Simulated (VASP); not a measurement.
# MnBi2Te4: energy above the fitted minimum against volume, fitted and tested on a withheld row

System: MnBi2Te4, 1 Mn, 2 Bi and 4 Te in the cell, space group R-3m. From the study “MnBi2Te4: structure and properties in VASP”.

Method: Birch-Murnaghan fit, PBEsol, DFT+U (Mn d 5 eV); plane waves and PAW (VASP 6.6.1). Spin-orbit coupling is left out, and with elements this heavy it would split and shift bands near the edges, and it can change the kind of a small gap. Only the typed magnetic starts were tried, so the magnetic ground state may differ and with it the other results. Only ferromagnetic starts were used, while the crystal orders antiferromagnetically, so what depends on the order belongs to another state. The bonds form layers, and without a dispersion term the spacing between them, and what depends on it, is unreliable. No search among competing phases was made, and a listed structure need not be the one stable at ambient conditions. All values are for a static lattice at zero temperature.

The table, with one value held back:

| volume (Å³/atom) | energy above the fitted minimum (eV/atom) |
| --- | --- |
| 29.242 | 0.02234 |
| 29.865 | 0.00986 |
| 30.487 | 0.00261 |
| 31.109 | 0.00001 |
| 31.731 | ? |
| 32.353 | 0.00705 |
| 32.975 | 0.01582 |

**Question.** Choose a law, fit it, and give the withheld energy above the fitted minimum (volume = 31.731 Å³/atom).

**Law.** Energy against volume follows the Birch–Murnaghan form, which is a polynomial in the Eulerian strain: third order, a cubic in t = (V/31.109)^(−2/3) − 1. In symbols, E = c0 + c1 t + c2 t² + c3 t³, with energy above the fitted minimum in eV/atom.

**Fit.** Least squares on 6 rows gives c0 = 2.4296e-5, c1 = 0.0303088, c2 = 11.7677 and c3 = 2.14701.

| volume (Å³/atom) | t | computed | fit | computed − fit |
| --- | --- | --- | --- | --- |
| 29.242 | 0.042124 | 0.02234 | 0.022342 | -0.000002 |
| 29.865 | 0.02758 | 0.00986 | 0.009857 | 0.000003 |
| 30.487 | 0.013556 | 0.00261 | 0.002603 | 0.000007 |
| 31.109 | 0 | 0.00001 | 0.000024 | -0.000014 |
| 32.353 | -0.025801 | 0.00705 | 0.007039 | 0.000011 |
| 32.975 | -0.038091 | 0.01582 | 0.015825 | -0.000005 |

The slope vanishes at t = -0.001288, so the minimum lies at V = 31.109 × (1 + t)^(−3/2) = 31.17 Å³/atom. There B = V d²E/dV² = (4/9)(1 + t)² (d²E/dt²) / V = 53.6 GPa.

**Prediction.** At volume = 31.731 Å³/atom, t = -0.013111, so the law predicts 0.001645 eV/atom. The computed value is 0.00164 eV/atom, within one unit of its last digit of the prediction. The row lies between fitted rows, so this is an interpolation. The miss is of the size of the rounding of the printed values.

Wall times in the study that this comes from, which may hold more runs than are used here (VASP, PBEsol+U, spin-polarised, MnBi2Te4, 7 atoms, cutoff 400 eV), all on 4 MPI ranks of Intel Xeon Platinum 8375C at 2.90GHz (Ice Lake), shared host:

| run | k-mesh | runs | wall time |
| --- | --- | --- | --- |
| cell relaxation | 6×6×6 | 2 | 2.6 to 12 min each |
| SCF | 6×6×6 | 9 | 2.3 to 3.9 min each |
| SCF and bands | 6×6×6 | 1 | 7.3 min |
| SCF and DOS | 9×9×9 | 1 | 7.5 min |

[Hosts, paths, dates, database ids (printed as entryN), source tags and the programs' standing remarks are cut or masked in the printed files.]

[A measured line is paired with the nearest computed mode of its activity, which favours agreement.]

[In band tables of VASP the shares of atoms and orbitals are scaled to a sum of 1 inside the atoms' spheres.]
